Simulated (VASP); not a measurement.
# RbLuS2 (R-3m) in VASP: single point with PBEsol

Aim: the single point of RbLuS2 with PBEsol.

Everything below comes from runs of VASP 6.6.1. Logs are shortened: lines on timing, memory, paths and dates and some standing lists are left out, and cuts for length are marked.

## Step 1: The cell of the first run

Symmetry: R-3m, No. 166, trigonal system. Conventional cell: a = 3.991 Å, b = 3.991 Å, c = 22.838 Å, α = 90.00°, β = 90.00°, γ = 120.00°. Within 4.5 Å of Rb (site symmetry -3m) lie 6 S at 3.29 Å and 6 Rb at 3.99 Å and 6 Lu at 4.45 Å. Within 3.6 Å of Lu (site symmetry -3m) lie 6 S at 2.72 Å. S (site symmetry 3m) has 3 Lu at 2.72 Å and 3 Rb at 3.29 Å and 3 S at 3.71 Å within 3.8 Å.

## Step 2: Single point, PBEsol

The input, INCAR:

```
SYSTEM = RbLuS2
PREC = Accurate ; ENCUT = 520
EDIFF = 1E-6 ; ISMEAR = -1
SIGMA = 0.01 ; LREAL = .FALSE.
LASPH = .TRUE. ; NELM = 100
ALGO = Normal ; ISIF = 2
LWAVE = .FALSE. ; LCHARG = .FALSE.
GGA = PS ; NBANDS = 31
```

The input, KPOINTS:

```
Automatic mesh
0
G
  9 9 9
  0 0 0
```

The input, POSCAR:

```
RbLuS2
1.0
    1.9954984008      1.1521015389      7.6126700000
   -1.9954984008      1.1521015389      7.6126700000
    0.0000000000     -2.3042030777      7.6126700000
Rb Lu S
1 1 2
Direct
    0.0000000000      0.0000000000      0.0000000000
    0.5000000000      0.5000000000      0.5000000000
    0.2303000000      0.2303000000      0.2303000000
    0.7697000000      0.7697000000      0.7697000000
```

Potentials or basis: VASP PAW PBE potentials, release 64 (Rb_sv, Lu, S).

On the command line:

```console
> cat potpaw_PBE.64/Rb_sv/POTCAR potpaw_PBE.64/Lu/POTCAR potpaw_PBE.64/S/POTCAR > POTCAR
> mpirun -np 1 vasp_std > vasp.out
```

OUTCAR:

```text
SYSTEM = RbLuS2
   PREC = Accurate
   ENCUT = 520
   EDIFF = 1E-6
   ISMEAR = -1
   LREAL = .FALSE.
   LASPH = .TRUE.
   NELM = 100
   ISIF = 2
   GGA = PS

 ion  position               nearest neighbor table
   1  0.000  0.000  0.000-   4 3.29   3 3.29   4 3.29   4 3.29   3 3.29   3 3.29   2 4.45   2 4.45
                             2 4.45   2 4.45   2 4.45   2 4.45
   2  0.500  0.500  0.500-   3 2.72   4 2.72   3 2.72   3 2.72   4 2.72   4 2.72   1 4.45   1 4.45
                             1 4.45   1 4.45   1 4.45   1 4.45
   3  0.230  0.230  0.230-   2 2.72   2 2.72   2 2.72   1 3.29   1 3.29   1 3.29
   4  0.770  0.770  0.770-   2 2.72   2 2.72   2 2.72   1 3.29   1 3.29   1 3.29

  LATTYP: Found a trigonal (rhomboedric) cell.
 ALAT       =     7.9537473151
 COS(alpha) =     0.8741105940

  Lattice vectors:

 A1 = (   1.9954984008,   1.1521015389,   7.6126700000)
 A2 = (  -1.9954984008,   1.1521015389,   7.6126700000)
 A3 = (   0.0000000000,  -2.3042030777,   7.6126700000)

Analysis of symmetry for initial positions (statically):
=====================================================================
 Subroutine PRICEL returns:
 Original cell was already a primitive cell.

 Routine SETGRP: Setting up the symmetry group for a
 trigonal (rhombohedral) supercell.

 Subroutine GETGRP returns: Found 12 space group operations
 (whereof 12 operations were pure point group operations)
 out of a pool of 12 trial point group operations.

The static configuration has the point symmetry D_3d.

Analysis of symmetry for dynamics (positions and initial velocities):
=====================================================================
 Subroutine PRICEL returns:
 Original cell was already a primitive cell.

 Routine SETGRP: Setting up the symmetry group for a
 trigonal (rhombohedral) supercell.

 Subroutine GETGRP returns: Found 12 space group operations
 (whereof 12 operations were pure point group operations)
 out of a pool of 12 trial point group operations.

The dynamic configuration has the point symmetry D_3d.

 Subroutine INISYM returns: Found 12 space group operations
 (whereof 12 operations are pure point group operations),
 and found     1 'primitive' translations

----------------------------------------------------------------------------------------

                                     Primitive cell

  volume of cell :     105.0099

  direct lattice vectors                    reciprocal lattice vectors
     1.995498401  1.152101539  7.612670000     0.250563969  0.144663175  0.043786652
    -1.995498401  1.152101539  7.612670000    -0.250563969  0.144663175  0.043786652
     0.000000000 -2.304203078  7.612670000     0.000000000 -0.289326350  0.043786652

  length of vectors
     7.953747315  7.953747315  7.953747315     0.292620929  0.292620929  0.292620929

  position of ions in fractional coordinates (direct lattice)
     0.000000000  0.000000000  0.000000000
     0.500000000  0.500000000  0.500000000
     0.230300000  0.230300000  0.230300000
     0.769700000  0.769700000  0.769700000

  ion indices of the primitive-cell ions
   primitive index   ion index
                 1           1
                 2           2
                 3           3
                 4           4

----------------------------------------------------------------------------------------

 KPOINTS: Automatic mesh

Automatic generation of k-mesh.
 Grid dimensions read from file:
 generate k-points for:    9    9    9

 Generating k-lattice:

  Cartesian coordinates                     Fractional coordinates (reciprocal lattice)
     0.027840441  0.016073686  0.004865184     0.111111111  0.000000000 -0.000000000
    -0.027840441  0.016073686  0.004865184     0.000000000  0.111111111 -0.000000000
     0.000000000 -0.032147372  0.004865184    -0.000000000 -0.000000000  0.111111111

  Length of vectors
     0.032513437  0.032513437  0.032513437

  Shift w.r.t. Gamma in fractional coordinates (k-lattice)
     0.000000000  0.000000000  0.000000000

 Subroutine IBZKPT returns following result:
 ===========================================

 Found     85 irreducible k-points:

 Following reciprocal coordinates:
            Coordinates               Weight
  0.000000  0.000000  0.000000      1.000000
  0.111111  0.000000  0.000000      6.000000
  0.222222  0.000000  0.000000      6.000000
  0.333333 -0.000000  0.000000      6.000000
  0.444444  0.000000  0.000000      6.000000
  0.111111  0.111111 -0.000000      6.000000
[... 16 lines left out ...]
 -0.333333  0.333333  0.000000      6.000000
  0.444444  0.444444  0.000000      6.000000
 [... further k-points ...]
   k-points           NKPTS =     85   k-points in BZ     NKDIM =     85   number of bands    NBANDS=     31
   number of dos      NEDOS =    301   number of ions     NIONS =      4
   total plane-waves  NPLWV = 216000
   dimension x,y,z NGX =    60 NGY =   60 NGZ =   60
   dimension x,y,z NGXF=   120 NGYF=  120 NGZF=  120
   ions per type =               1   1   2
   NGX,Y,Z   is equivalent  to a cutoff of  12.54, 12.54, 12.54 a.u.
   NGXF,Y,Z  is equivalent  to a cutoff of  25.08, 25.08, 25.08 a.u.
 SYSTEM =  RbLuS2
   PREC   = accura    normal or accurate (medium, high low for compatibility)
   ISTART =      0    job   : 0-new  1-cont  2-samecut
   ICHARG =      2    charge: 1-file 2-atom 10-const
   ISPIN  =      1    spin polarized calculation?
   LNONCOLLINEAR =      F non collinear calculations
   LSORBIT =      F    spin-orbit coupling
   LASPH  =      T    aspherical Exc in radial PAW
   ENCUT  =  520.0 eV  38.22 Ry    6.18 a.u.  14.79 14.79 14.79*2*pi/ulx,y,z
   NELM   =    100;   NELMIN=  2; NELMDL= -5     # of ELM steps
   EDIFF  = 0.1E-05   stopping-criterion for ELM
   LREAL  =      F    real-space projection
   EDIFFG = 0.1E-04   stopping-criterion for IOM
   NSW    =      0    number of steps for IOM
   IBRION =     -1    ionic relax: 0-MD 1-quasi-New 2-CG
   NFREE  =      0    steps in history (QN), initial steepest desc. (CG)
   ISIF   =      2    stress and relaxation
   ISYM   =      2    0-nonsym 1-usesym 2-fastsym
   POTIM  = 0.5000    time-step for ionic-motion
   TEBEG  =    0.0;   TEEND  =   0.0 temperature during run
   PSTRESS=    0.0 pullay stress
   NELECT =      46.0000    total number of electrons
   NUPDOWN=      -1.0000    fix difference up-down
   EMIN   =  10.00;   EMAX   =-10.00  energy-range for DOS
   EFERMI =   0.00;   METHOD = LEGACY
   ISMEAR =    -1;   SIGMA  =   0.01  broadening in eV -4-tet -1-fermi 0-gaus
   EFERMI_NEDOS =   21; number of points for ismear=-14 and -15
   IALGO  =     38    algorithm
   IMIX   =      4    mixing-type and parameters
     AMIX     =   0.40;   BMIX     =  1.00
     AMIX_MAG =   1.60;   BMIX_MAG =  1.00
  volume/ion in A,a.u.               =      26.25       177.16
  Fermi-wavevector in a.u.,A,eV,Ry     =   1.243323  2.349540 21.032595  1.545852
  Thomas-Fermi vector in A             =   2.377639
   LORBIT       =      0    0 simple, 1 ext, 2 COOP (PROOUT), +10 PAW based schemes
   GGA     = PS    functional components
   LHFCALC =     F    Hartree Fock is set to
   AEXX    =    0.0000 exact exchange contribution
   IVDW    =     0    specifies the selected vdW correction
   LEPSILON=     F    determine dielectric tensor
   LRPA    =     F    only Hartree local field effects (RPA)
 non-spin polarized calculation
  energy-cutoff  :      520.00
  volume of cell :      105.01
 maximum number of plane-waves:      2855
   NGX = 29   NGY = 29   NGZ = 29

 number of electron      46.0000005 magnetization

 Free energy of the ion-electron system (eV)
  ---------------------------------------------------
  ext. energy  EPLUGINS =         0.00000000
  ---------------------------------------------------
  free energy    TOTEN  =       -22.10094017 eV

  energy without entropy =      -22.10094017  energy(sigma->0) =      -22.10094017

 E-fermi :   1.9587     XC(G=0):  -9.4120

 val. band max:        1.6789097080   @ k =   0.0000   0.0000   0.0000
 cond. band min:       3.8834640537   @ k =  -0.4444  -0.4444   0.1111
 fundamental gap:      2.2045543457
 Fermi energy:         1.9587363809

 k-point     1 :       0.0000    0.0000    0.0000
  band No.  band energies     occupation
      1     -53.3564      2.00000
      2     -24.2694      2.00000
      3     -24.0806      2.00000
      4     -23.9709      2.00000
      5     -23.9709      2.00000
      6      -9.9961      2.00000
[... 23 lines left out ...]
     30       7.3223      0.00000
     31       8.0330      0.00000

 k-point     2 :       0.1111    0.0000    0.0000
  band No.  band energies     occupation
      1     -53.3560      2.00000
      2     -24.2625      2.00000
      3     -24.0778      2.00000
      4     -23.9847      2.00000
      5     -23.9739      2.00000
      6      -9.9288      2.00000
[... 23 lines left out ...]
     30       7.8844      0.00000
     31       8.2475      0.00000

 k-point     3 :       0.2222    0.0000    0.0000
  band No.  band energies     occupation
      1     -53.3553      2.00000
      2     -24.2448      2.00000
      3     -24.0707      2.00000
      4     -24.0193      2.00000
      5     -23.9816      2.00000
      6      -9.7507      2.00000
[... 23 lines left out ...]
     30       7.6655      0.00000
     31       8.6464      0.00000

 k-point     4 :       0.3333   -0.0000    0.0000
  band No.  band energies     occupation
      1     -53.3544      2.00000
      2     -24.2245      2.00000
      3     -24.0649      2.00000
      4     -24.0559      2.00000
      5     -23.9902      2.00000
      6      -9.6047      2.00000
[... 23 lines left out ...]
     30       8.1396      0.00000
     31       8.6382      0.00000

 k-point     5 :       0.4444    0.0000    0.0000
  band No.  band energies     occupation
      1     -53.3538      2.00000
      2     -24.2112      2.00000
      3     -24.0844      2.00000
      4     -24.0561      2.00000
      5     -23.9959      2.00000
      6      -9.6093      2.00000
[... 23 lines left out ...]
     30       8.5516      0.00000
     31       8.7241      0.00000
[... 542 lines left out ...]
     30       8.4135      0.00000
     31       8.5066      0.00000

 k-point    22 :      -0.4444    0.3333    0.0000
  band No.  band energies     occupation
      1     -53.3535      2.00000
      2     -24.2048      2.00000
      3     -24.0691      2.00000
      4     -24.0547      2.00000
      5     -24.0247      2.00000
      6      -9.4085      2.00000
[... 23 lines left out ...]
     30       8.5592      0.00000
     31       8.8680      0.00000

 k-point    23 :      -0.3333    0.3333    0.0000
  band No.  band energies     occupation
      1     -53.3534      2.00000
      2     -24.2013      2.00000
      3     -24.0535      2.00000
      4     -24.0511      2.00000
      5     -24.0509      2.00000
      6      -9.3191      2.00000
[... 23 lines left out ...]
     30       8.5238      0.00000
     31       8.8186      0.00000

 k-point    24 :       0.4444    0.4444    0.0000
  band No.  band energies     occupation
      1     -53.3538      2.00000
      2     -24.2106      2.00000
      3     -24.0848      2.00000
      4     -24.0564      2.00000
      5     -23.9959      2.00000
      6      -9.5101      2.00000
[... 23 lines left out ...]
     30       8.1687      0.00000
     31       8.6804      0.00000

 [... further k-points ...]

------------------------ aborting loop because EDIFF is reached ----------------------------------------

  FORCE on cell =-STRESS in cart. coord.  units (eV):
  Direction    XX          YY          ZZ          XY          YZ          ZX
  --------------------------------------------------------------------------------------
  -------------------------------------------------------------------------------------
  Total       -1.3111340     -1.3111340     -1.1202509      0.0000000     -0.0000000      0.0000000
  in kB      -20.0044800    -20.0044800    -17.0921025      0.0000000     -0.0000000      0.0000000
  external PRESSURE =     -19.0336875 kB  Pullay stress =       0.0000000 kB

 VOLUME and BASIS-vectors are now :
 -----------------------------------------------------------------------------
  energy-cutoff  :      520.00
  volume of cell :      105.01
      direct lattice vectors                 reciprocal lattice vectors
     1.995498401  1.152101539  7.612670000     0.250563969  0.144663175  0.043786652
    -1.995498401  1.152101539  7.612670000    -0.250563969  0.144663175  0.043786652
     0.000000000 -2.304203078  7.612670000     0.000000000 -0.289326350  0.043786652

 POSITION                                       TOTAL-FORCE (eV/Angst)
 -----------------------------------------------------------------------------------
      0.00000      0.00000      0.00000        -0.000000     -0.000000     -0.000000
      0.00000      0.00000     11.41900         0.000000     -0.000000      0.000000
      0.00000      0.00000      5.25959        -0.000000     -0.000000     -0.177937
      0.00000      0.00000     17.57842        -0.000000      0.000000      0.177937
 -----------------------------------------------------------------------------------
    total drift:                               -0.000000     -0.000000      0.000000

  FREE ENERGIE OF THE ION-ELECTRON SYSTEM (eV)
  ---------------------------------------------------
  free  energy   TOTEN  =       -22.1009401723 eV

  energy  without entropy=      -22.1009401723  energy(sigma->0) =      -22.10094017
```

Run time: 9.9 min. Hardware: 1 thread of Intel Xeon 6975P-C (Granite Rapids), shared host; peak memory 0.65 GiB.

Results:

```
Free energy            : -22.1009 eV
Pressure               : -1.9 GPa
Largest force          : 0.178 eV/Å
Band gap on the k mesh : 2.20 eV (least direct gap 2.97 eV)
```

Forces in eV/Å, atoms in the order of the input:
```
Rb   0.000  0.000  0.000
Lu   0.000  0.000  0.000
S    0.000  0.000 -0.178
S    0.000  0.000  0.178
```

Levels at points of the mesh, in eV from the valence-band top:
| k point | band 19 | band 20 | band 21 | band 22 | band 23 | band 24 | band 25 | band 26 | band 27 | band 28 |
| --- | --- | --- | --- | --- | --- | --- | --- | --- | --- | --- |
| (0.00, 0.00, 0.00) | -1.70 | -1.70 | -0.26 | 0.00 | 0.00 | 3.08 | 3.56 | 3.65 | 3.65 | 5.41 |

Caveat: the PAW data sets were made with another functional, which shifts forces and pressure a little; spin-orbit coupling is left out, which moves the levels of the heavy elements; an odd mesh through Γ misses points on the zone boundary, where band edges can lie.
